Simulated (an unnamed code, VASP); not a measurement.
**Hf32O63 (V_O1): VASP beside the unnamed code**

Wanted: the spread between two codes on one cell, functional and k mesh. The cell is taken from a series of runs on this material, whose earlier steps may have relaxed, scaled, displaced or heated it; both programs get it as it stands.

Main program and level: unnamed code; plane waves, with VASP 6.6.1 beside it; r2SCAN.

### 1. The structure

The cell holds 95 atoms: 32 Hf and 63 O. Cell: a = 10.229 Å, b = 10.363 Å, c = 10.593 Å, α = 90.0°, β = 99.5°, γ = 90.0°. It derives from HfO2 (HfO2 (P2_1/c)). Nearest the centre at fractional (0.535, 0.583, 0.422): Hf25 at 1.98 Å, Hf2 at 2.02 Å, Hf32 at 2.13 Å, O90 at 2.48 Å, O46 at 2.52 Å, O85 at 2.71 Å, O92 at 2.78 Å, O55 at 2.78 Å.

### 2. VASP: single point, r2SCAN

A single point takes one fixed geometry, so differences don't come from the geometry; what else differs is listed under the comparison.

Lines of VASP's logs that name or quote its potential files are left out.

INCAR

```
SYSTEM = Hf32O63
PREC = Accurate
ENCUT = 580
EDIFF = 1E-06
NELM = 120
ISMEAR = -1
SIGMA = 0.01
LREAL = Auto
ALGO = Normal
METAGGA = R2SCAN
LASPH = .TRUE.
NBANDS = 415
LORBIT = 11
LWAVE = .FALSE.
LCHARG = .FALSE.
ISIF = 2
ISYM = 0
GGA_COMPAT = .FALSE.
EFERMI = MIDGAP
LMIXTAU = .TRUE.
```

POSCAR

```
Hf32O63
1.0
   10.2294521958      0.0000000000      0.0087803821
    0.0000000000     10.3626289129      0.0000000000
   -1.7504394689      0.0000000000     10.4476738428
Hf O
32 63
Direct
    0.1387743719      0.2292813467      0.3535248787
    0.3642338813      0.4808145394      0.3957662850
    0.3621572719      0.2711296853      0.1451356484
[... 3 atom lines left out ...]
    0.3622793480      0.2719104631      0.6444281086
[... 1 atom line left out ...]
    0.1380743690      0.7286593287      0.3540911462
    0.3620318198      0.9791260485      0.3957347607
    0.3617511068      0.7704805473      0.1461845350
    0.1383620288      0.5206941830      0.1039364209
[... 2 atom lines left out ...]
    0.3625080823      0.7710854679      0.6448258030
    0.1378993047      0.5211818836      0.6035773317
    0.6386170163      0.2287619300      0.3536953827
    0.8615248095      0.4780047181      0.3952195807
[... 4 atom lines left out ...]
    0.8619486347      0.2708404988      0.6455075995
    0.6383521877      0.0209972050      0.6036990296
    0.6353451470      0.7244894583      0.3572338461
[... 2 atom lines left out ...]
    0.6384049945      0.5201917494      0.1048316778
    0.6388144694      0.7291076614      0.8542656448
[... 1 atom line left out ...]
    0.8613424895      0.7711515779      0.6456956980
    0.6374821021      0.5210669078      0.6038605459
    0.2257007483      0.3717263712      0.4884479553
[... 2 atom lines left out ...]
    0.2242245913      0.3781860101      0.2376671421
[... 1 atom line left out ...]
    0.4660219515      0.4150787000      0.0757618294
    0.4672489405      0.3370702596      0.3262956593
[... 6 atom lines left out ...]
    0.4657841598      0.4191500507      0.5744999136
[... 2 atom lines left out ...]
    0.2242264869      0.8711942956      0.4886357230
    0.2768588759      0.6211979148      0.2612841119
    0.2764403553      0.6288895582      0.0109228063
    0.2248441169      0.8786859102      0.2385648925
[... 1 atom line left out ...]
    0.4662189082      0.9147949972      0.0779647102
    0.4643370755      0.8296538717      0.3309822036
[... 2 atom lines left out ...]
    0.2759778774      0.6215334735      0.7602921899
    0.2757730636      0.6288372363      0.5102295385
[... 2 atom lines left out ...]
    0.4647447034      0.9181849268      0.5782474098
[... 2 atom lines left out ...]
    0.7249713228      0.3700372048      0.4888636367
[... 2 atom lines left out ...]
    0.7250015474      0.3778432662      0.2383879480
[... 7 atom lines left out ...]
    0.7249994283      0.3780495112      0.7391341416
    0.5354893469      0.1680017029      0.6707629536
    0.9650653490      0.4168223857      0.5772862128
[... 2 atom lines left out ...]
    0.7237538024      0.8705318369      0.4888871045
    0.7753589337      0.6209852297      0.2619115520
[... 1 atom line left out ...]
    0.7246707130      0.8791746643      0.2385807928
    0.5331216967      0.6621689351      0.1778039988
[... 3 atom lines left out ...]
    0.7774489305      0.6222054356      0.7616995454
    0.7701015118      0.6287422795      0.5096340291
    0.7241487678      0.8790282807      0.7389325727
    0.5355436982      0.6666196029      0.6712243031
[... 2 atom lines left out ...]
    0.5345838510      0.5851359262      0.9236893865
```

KPOINTS

```
Points of the shifted mesh
8
Reciprocal
 0.2500000000  0.2500000000  0.2500000000 1
 0.2500000000  0.2500000000  0.7500000000 1
 0.2500000000  0.7500000000  0.2500000000 1
 0.2500000000  0.7500000000  0.7500000000 1
 0.7500000000  0.2500000000  0.2500000000 1
 0.7500000000  0.2500000000  0.7500000000 1
 0.7500000000  0.7500000000  0.2500000000 1
 0.7500000000  0.7500000000  0.7500000000 1
```

The projector-augmented-wave data sets are Hf_pv and O (PBE family, release 64).

The run is started by

```console
$ export OMP_NUM_THREADS=3
$ mpirun -np 1 vasp_std
```

Numbers of over 12 decimals in the logs are rounded to 6 here.

Log:

```text
[banner, memory and clock lines left out]
running    1 mpi-ranks, on    1 nodes
[...]
Offloading initialized ...    1 GPUs detected
[...]
|                                                                             |
|               ----> ADVICE to this user running VASP <----                  |
|                                                                             |
|     You enforced a specific xc type in the INCAR file but a different       |
|     [... a line on the potential file left out ...]
|     I HOPE YOU KNOW WHAT YOU ARE DOING!                                     |
|                                                                             |

 LDA part: xc-table for (None), standard interpolation
 POSCAR, INCAR and KPOINTS ok, starting setup
[...]
entering main loop
       N       E                     dE             d eps       ncg     rms          rms(c)
DAV:   1     0.404998830969E+04    0.40500E+04   -0.43199E+05  6640   0.188E+03
DAV:   2    -0.210678693337E+04   -0.61568E+04   -0.59452E+04  7904   0.485E+02
DAV:   3    -0.255260179464E+04   -0.44581E+03   -0.44304E+03  7648   0.113E+02
DAV:   4    -0.256244756823E+04   -0.98458E+01   -0.98070E+01  7728   0.176E+01
[...]
DAV:  17    -0.218875676628E+04    0.12876E-05   -0.29718E-06  5296   0.346E-03    0.123E-02
DAV:  18    -0.218875676467E+04    0.16165E-05   -0.16391E-06  4416   0.260E-03    0.447E-03
DAV:  19    -0.218875676459E+04    0.76281E-07   -0.60757E-07  4064   0.140E-03
   1 F= -.21887568E+04 E0= -.21887568E+04  d E =0.000000E+00
```

Hardware: 1 × NVIDIA H100 80GB HBM3 (shared with other runs) with 1 MPI rank × 3 threads of AMD EPYC 7R13 (Zen 3), shared host.

OUTCAR, selected parts (step 2):

```text
  FREE ENERGIE OF THE ION-ELECTRON SYSTEM (eV)
  ---------------------------------------------------
  free  energy   TOTEN  =     -2188.7567645904 eV

  energy  without entropy=    -2188.7567645904  energy(sigma->0) =    -2188.75676459
```

Harder data sets than Hf_pv exist (the GW ones), and pressures, volumes and forces can shift noticeably with them.

### 3. The unnamed code: single point, r2SCAN

The unnamed code runs on its PAW soft_1 files.

The same cell, functional, mesh and smearing now go to the unnamed code.

input.yaml

```yaml
crystal:
  checkpoint: "../q0.relax.run"
  host: checkpoint
basis:
  ecutwfc: 500
  xc_grid: 2
hamiltonian:
  xc: r2scan
  pseudopotentials: { kind: paw, paw: { folder: soft_1 } }
kpoints:
  mp_grid: { grid: [2, 2, 2], shift: [0.5, 0.5, 0.5] }
scf:
  occupations: { method: fermi_dirac, width: 0.01 }
  max_iter: 80
output:
  forces: true
  eigenvalues: true
  charged_corrections:
    epsilon: [[5.04, 0.0, 0.14], [0.0, 5.07, 0.0], [0.14, 0.0, 4.75]]
    static_epsilon: [[20.65, 0.0, 1.35], [0.0, 18.84, 0.0], [1.35, 0.0, 15.26]]
    defect_position: [0.534971, 0.583262, 0.422132]
  eigenstates: { localisation: true }
  populations: true
  band_densities: [{ bands: [v1, v1] }, { bands: [c1, c1] }]
  write_density: true
  write_potential: true
  volumetric_format: npy
  elf: true
checkpoint:
  read: "../q0.relax.run"
  write: "../q0.point.run"
  compress: false
  write_wavefunctions: false
  write_every: 100000
```

The run is started by

```console
$ dft run input.yaml --threads 10 --pin off --max-ram 37683MiB --backend cuda --events-out ev --progress --plain --runs-dir out
```

Log:

```text
crystal.checkpoint: the structure is that of <dir>, a `relax` run, at its step 6: its result, under r2scan at a charge of 0 e; 95 atoms read, 0 with a starting moment; crystal.structure_sha256 for this input is
Engine: dft, x86_64-unknown-linux-gnu
Pseudopotentials: kind: paw
Pseudopotential: Hf, paw, valence charge 26, recommended cutoff 500 eV (meta_gga), soft_1/Hf.paw
Pseudopotential: O, paw, valence charge 6, recommended cutoff 500 eV (meta_gga), soft_1/O.paw
Functional definition: r2SCAN
  parameter k0 = 0.174
  parameter k1 = 0.065
  parameter a1 = 4.9479
  exchange = r2scan_x(k0 = k0, k1 = k1, a1 = a1)
  correlation = r2scan_c
device memory: the entry about to start is reckoned to put 23.4 GiB on a device that reports 78.6 GiB free
GPU FFT provider: cuFFT
GPU libraries: cuBLAS 13.8.2, cuFFT 12.4.0, cuSOLVER 12.3.4
Crystal: 95 atoms, lattice volume = 1107.655 Å³
Basis set: ecut = 500 eV, 28081 PW (Γ), exchange–correlation on 150×160×160 points (8 copies of the dense FFT grid, shifted against one another)
Bands: 726, of which v1, the nominal top of the filled ones, is band 605 counted from 1 (604 counted from 0)
Symmetry: 1 space group operations
Space group: P1 (ITA 1), of the structure as read, at distance tolerance 1.0e-4 Å
k-points: 4 of 8 (time reversal used)
Non-local potential: Hf, projectors of the file, l = 0: 3, l = 1: 2, l = 2: 2, l = 3: 3
Non-local potential: O, projectors of the file, l = 0: 2, l = 1: 2, l = 2: 1
PAW form: soft (Blöchl's): semilocal exchange-correlation on the pseudo side does not see the compensation charge
PAW frozen core: Hf, regenerated for the run's functional (the file was generated under x = pbe(κ = 0.804, μ = 0.219515), c = pbe(β = 0.066725))
PAW frozen core: O, regenerated for the run's functional (the file was generated under x = pbe(κ = 0.804, μ = 0.219515), c = pbe(β = 0.066725))
PAW one-centre angular grid: Hf, 974 points (default); XC on 224 Gauss nodes
PAW one-centre angular grid: O, 302 points (default); XC on 160 Gauss nodes
Initial density: read from a saved state, or passed on in memory by an earlier SCF of this step, an earlier step, the calling program or the single point that the run made first
Stability of the state it starts from, as read at its close in the unpolarized treatment: not read negative (Ritz values of 1 − χ₀K, real part plus size of imaginary part, from 1.0 to 1.3, by its mixing steps under no symmetry)
Initial wavefunctions: pseudopotential atomic-orbital guess — the wavefunctions supplied were not used: k-point sampling differs
GPU buffer pool allocated for 480000 grid points (all kernels)
GPU transforms: local potential: pruned to the plane-wave sphere, on 75×75×80; band sums: pruned to the plane-wave sphere, on 75×80×80
Functional: x = r2scan, c = r2scan; τ floored in thin density (d = 2e-4 eV/Å³)
iter 1 solved again at ethr=2.82e-8 eV; its pass at ethr=3.10e-3 eV (dr2=3.41e-4 eV) is discarded
SCF iter   1: F=—  HF=-539496.241514 eV  |F-HF|=—  |Δ(HF+E_count)|=         —  Δρ=5.36e-5  dr2=2.62e-5  dr2_τ=1.28e-6  ethr=2.82e-8  ⟨swp⟩=4.0  Hψ=20661  notcnv=0
preconditioner: auto → Resta (q_TF=auto, 2.769 Å⁻¹)  ε∞=5.0  [insulator: Δε(μ)=1.757 eV  Ē_g=18.905 eV  σ=0.010 eV  W_gap=1.00  n_scr=410 (ndim 8)  ℏωp=37.8 eV  f_vac=0.082  D(μ)=0.00/eV (n_scr^D=0)  ε∞_Penn≈5.0]
SCF iter   2: F=—  HF=-539496.247868 eV  |F-HF|=—  |Δ(HF+E_count)|=   6.35e-3  Δρ=2.87e-5  dr2=7.60e-6  dr2_τ=3.22e-7  ethr=2.17e-9  ⟨swp⟩=2.0  Hψ=3479  notcnv=0
SCF iter   3: F=—  HF=-539496.247868 eV  |F-HF|=—  |Δ(HF+E_count)|=   5.10e-7  Δρ=9.18e-6  dr2=9.96e-7  dr2_τ=1.29e-7  ethr=6.28e-10  ⟨swp⟩=2.0  Hψ=5208  notcnv=0
SCF iter   4: F=-539496.247868 eV  HF=-539496.247868 eV  |F-HF|=5.22e-8  |Δ(HF+E_count)|=   1.25e-7  Δρ=3.03e-6  dr2=9.58e-8  dr2_τ=5.79e-9  ethr=8.26e-12  ⟨swp⟩=8.0  Hψ=20562  notcnv=0
SCF 1 converged in 4 iterations: F = -539496.247868 eV  dr2 = 9.58e-8
  greatest PAW one-centre occupation: 0.999 electrons in one spin orbital (limit 2), on the Hf atom at site 85 (counted from 0), in its partial waves of l = 3
SCF converged after 4 iterations
Free energy (F): -539496.247868 eV
Harris-Foulkes:  -539496.247868 eV  (|F-HF|=5.22e-8)
Internal energy: -539496.247868 eV  (E = F + TS)
E sigma→0 (E₀):  -539496.247868 eV
Fermi energy:    16.323824 eV
--- Per-component energies (eV) ---
  E_band       = -2361.539224
  E_kinetic    = 23686.013228
  E_local      = -237099.470785  (includes V_loc(G=0)·N_el)
  E_nonlocal   = 5217.644692
  E_hartree    = 112720.361251
  E_xc         = -12557.841142
  E_vxc        = -15440.255049  (∫ρ·V_xc dr)
  E_paw        = -257536.041986  (= ΣΔE_a)
  E_vpaw       = -5019.900543  (= ΣTr[D̂ρ^β])
  E_aug_tail   = 0.019857  (compensation charges beyond the density's cutoff)
  E_vtau       = 853.712805  (kinetic-family band-sum trace: ∫τ·v_τ [+ j·A + Jᵃ·Aᵃ] dr)
  E_ewald      = -173935.210424
[...]
--- Löwdin populations: 95 sites ---
  site symbol       q [e]
     0     Hf     24.4965
     1     Hf     24.6966
     2     Hf     24.4930
     3     Hf     24.4938
     4      O      6.7243
     5      O      6.7247
     6      O      6.7245
     7      O      6.7287
     8      O      6.6790
     9      O      6.6775
    10      O      6.6767
    11      O      6.6837
    12     Hf     24.4942
    13     Hf     24.4941
    14     Hf     24.4921
    15     Hf     24.4927
    16      O      6.7230
    17      O      6.7251
    18      O      6.7229
    19      O      6.7240
    20      O      6.6798
    21      O      6.6625
    22      O      6.6797
    23      O      6.6799
[...]
87      O      6.7225
    88      O      6.7272
    89      O      6.7040
    90      O      6.7223
    91      O      6.6715
    92      O      6.6800
    93      O      6.6778
    94      O      6.6817
  spilling = 0.002755 (of n_electrons = 1210.000000)
--- Band densities, each state counted as filled ---
  window                                       electrons  max residual (eV)  cut levels
  bands: [v1, v1]                               2.000000             1.1e-9           0
  bands: [c1, c1]                               2.000000             5.2e-5           0
```

Wall time 12 s (1 × NVIDIA H100 80GB HBM3 with 10 threads of AMD EPYC 7R13 (Zen 3), shared host); peak memory 4 GiB.

### 4. Comparison

Known differences besides the potentials themselves: VASP keeps PBE cores, the unnamed code makes them for the functional; the data sets hold 1210 valence electrons in the unnamed code (on its PAW soft_1 files) and 698 in VASP; the cutoff is 500 eV in the unnamed code and 580 eV in VASP (PREC = Accurate, projectors in real space). Total energies have different zeros and are not compared.

Both answers:

```
              quantity  unnamed  VASP  difference
gap on the k mesh (eV)   1.758  1.749      +0.009
```

Forces on 7 of the 95 atoms, those with the largest forces and the largest differences (eV/Å; atoms numbered as in POSCAR):

```
atom         unnamed x, y, z            VASP x, y, z
 Hf2  -0.012, -0.002, -0.017   -0.066, -0.106, 0.036
 Hf9   -0.002, 0.008, -0.011  -0.084, -0.012, -0.075
Hf12   -0.010, 0.000, -0.008   -0.089, 0.016, -0.075
Hf22     0.011, 0.001, 0.004    0.089, -0.023, 0.067
Hf23    0.006, -0.004, 0.009     0.080, 0.022, 0.077
Hf25    0.001, 0.014, -0.002    0.021, 0.097, -0.101
Hf31     0.008, 0.014, 0.008     0.084, 0.043, 0.082
```

The forces differ by 41 meV/Å r.m.s., where the r.m.s. force is 0.006 eV/Å in the unnamed code and 0.042 eV/Å in VASP: the atoms lie near their places of rest in the unnamed code, so a percentage would say little (all taken over all components). A gap on the mesh is an upper bound, since the band edges may lie between its points; neither run holds spin-orbit coupling, which can move the band edges of a compound of Hf.

### 5. Results

```
r.m.s. force difference (single point, r2SCAN) : 41 meV/Å
```

The r.m.s. force difference is 41 meV/Å (single point, r2SCAN), beyond the 12 meV/Å picked in this series as the mark of a large difference. The data sets hold unlike numbers of valence electrons (1210 in the unnamed code and 698 in VASP), so part of the differences may come from the potentials. What causes the difference of the single point, r2SCAN pair stays open here. Such differences can come from data sets, numerical settings and the points named under the comparisons, not from the functional's error against experiment.

[Lines on the potential files, build, host, timing and source positions are cut from VASP's logs without a mark.]

[Logs are printed without paths, hosts, clocks, repeated set-up lines and the standing remarks that a program may print on its own settings, such as how far it seeks lower states.]

[Hosts, paths, dates, database ids (printed as entryN), source tags and the programs' standing remarks are cut or masked in the printed files.]

[VASP runs that did not converge can be left out without a line of their own.]
